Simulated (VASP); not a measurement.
# From an unnamed-code input to VASP: CaC₂ (database structure)

Unnamed-code input

```yaml
crystal:
  lattice:
    - [-1.9332544022, 1.9332544022, 3.1964262265]
    - [1.9332544022, -1.9332544022, 3.1964262265]
    - [1.9332544022, 1.9332544022, -3.1964262265]
  atoms:
    - { symbol: Ca, position: [0.0, 0.0, 0.0] }
    - { symbol: C, position: [0.5979117803, 0.5979117803, 0.0] }
    - { symbol: C, position: [0.4020882197, 0.4020882197, 0.0] }
kpoints:
  mp_grid: { grid: [10, 10, 10] }
  band_path:
    path:
      - [0.0, 0.0, 0.0]
      - [0.0, 0.0, 0.5]
      - [0.25, 0.25, 0.25]
      - [0.0, 0.5, 0.0]
      - [0.5, 0.5, -0.5]
      - [0.341451041, 0.658548959, -0.341451041]
      - [-0.341451041, 0.341451041, 0.341451041]
      - [-0.182902082, 0.182902082, 0.5]
      - [0.5, 0.5, -0.182902082]
      - [0.427083, 0.427083, -0.427083]
    npoints: 1
hamiltonian:
  xc: pbe
scf:
  occupations: { method: fermi_dirac, width: 0.02 }
  n_extra_bands: 4
output:
  forces: true
  stress: true
  eigenvalues: true
```

Task: Write VASP inputs for this cell and level of theory.

Result: 

INCAR

```
LREAL = .FALSE.
NBANDS = 16
GGA = PE
ISMEAR = -1
LELF = .TRUE.
LCHARG = .TRUE.
IBRION = -1
SIGMA = 0.02
EDIFF = 1E-7
LWAVE = .FALSE.
ENCUT = 520
LASPH = .TRUE.
NELM = 120
ISIF = 2
PREC = Accurate
NSW = 0
```

KPOINTS

```
KPOINTS created by Atomic Simulation Environment
0
Gamma
10 10 10
0 0 0
```

KPOINTS_OPT

```
special points
10
Reciprocal
0.0000000000 0.0000000000 0.0000000000 1
0.0000000000 0.0000000000 0.5000000000 1
0.2500000000 0.2500000000 0.2500000000 1
0.0000000000 0.5000000000 0.0000000000 1
0.5000000000 0.5000000000 -0.5000000000 1
0.3414510410 0.6585489590 -0.3414510410 1
-0.3414510410 0.3414510410 0.3414510410 1
-0.1829020820 0.1829020820 0.5000000000 1
0.5000000000 0.5000000000 -0.1829020820 1
0.4270830000 0.4270830000 -0.4270830000 1
```

POSCAR

```
Ca C
 1.0000000000000000
    -1.9332544021717313    1.9332544021717313    3.1964262265061998
     1.9332544021717313   -1.9332544021717313    3.1964262265061998
     1.9332544021717313    1.9332544021717313   -3.1964262265061998
 Ca  C
   1   2
Cartesian
  0.0000000000000000 -0.0000000000000000  0.0000000000000000
 -0.0000000000000001  0.0000000000000001  3.8223617911117507
 -0.0000000000000000  0.0000000000000000  2.5704906619006485
```

VASP ran with the recommended PBE PAW datasets (18 valence electrons in the cell). Other inputs would serve too.

```csv
,unnamed code,VASP
gap between bands v and c,1.34 eV,1.33 eV
least direct gap,2.37 eV,2.37 eV
pressure,1.4 GPa,1.7 GPa
largest force,0.65 eV/Å,0.76 eV/Å
```

Datasets and cutoffs are each program's own. VASP's cell holds 18 valence electrons and the unnamed code's 18. The unnamed code's stress includes a Pulay correction; VASP's doesn't.

Timing: the PBE single point behind this (3 atoms in its input) took 73 s of wall time on one MPI rank of Intel Xeon Platinum 8488C. Command: `mpirun -np 1 vasp_std`. The host was shared, so the time is rough.
